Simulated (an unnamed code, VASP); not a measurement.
## TlS in VASP and in the unnamed code

```xyz
2
Lattice="3.5956 0.0000 0.0000 0.0000 3.5956 0.0000 0.0000 0.0000 3.5956" Properties=species:S:1:pos:R:3 pbc="T T T"
Tl    1.7978    1.7978    1.7978
S     0.0000    0.0000    0.0000
```

Alike in both runs: task single point; functional r2SCAN; k mesh 14 × 14 × 14; occupations gaussian, width 0.15 eV; no spin polarisation.

|  | VASP | unnamed code |
| --- | --- | --- |
| version | VASP 6.6.1 | unnamed code |
| potentials or method | VASP PAW PBE potentials, release 64 (Tl_d, S), cutoff 520 eV | scalar-relativistic, plane waves, PAW |
| valence electrons in the cell | 19 | 19 |

|  | VASP | unnamed code | unnamed code less VASP |
| --- | --- | --- | --- |
| gap on the k mesh at the Fermi level (eV) | none | none | - |
| pressure (GPa) | -1.0 | -1.0 | 0.00 |

VASP's potentials were made for PBE, not for r2SCAN. A gap of «none» marks a metal or a gap that the smearing closes. With one functional, cell and mesh, what is left measures potentials, basis and numerics.

Spin-orbit coupling is off throughout.

Run times:

|  | VASP | unnamed code |
| --- | --- | --- |
| wall time | not given | 15 s |
| run on | 1 core | 1 thread |
| processor | Intel Xeon 6975P-C (Granite Rapids) | not recorded |
| launch command | `mpirun -np 1 vasp_std > vasp.out` | `dft run input.yaml --threads 1 --pin off --max-ram 1228MiB --backend cpu --events-out ev --progress --plain --runs-dir out` |

Each time is that of a single run on a shared host, so it is rough. A time includes anything else that the run computed. The unnamed code was a development build.
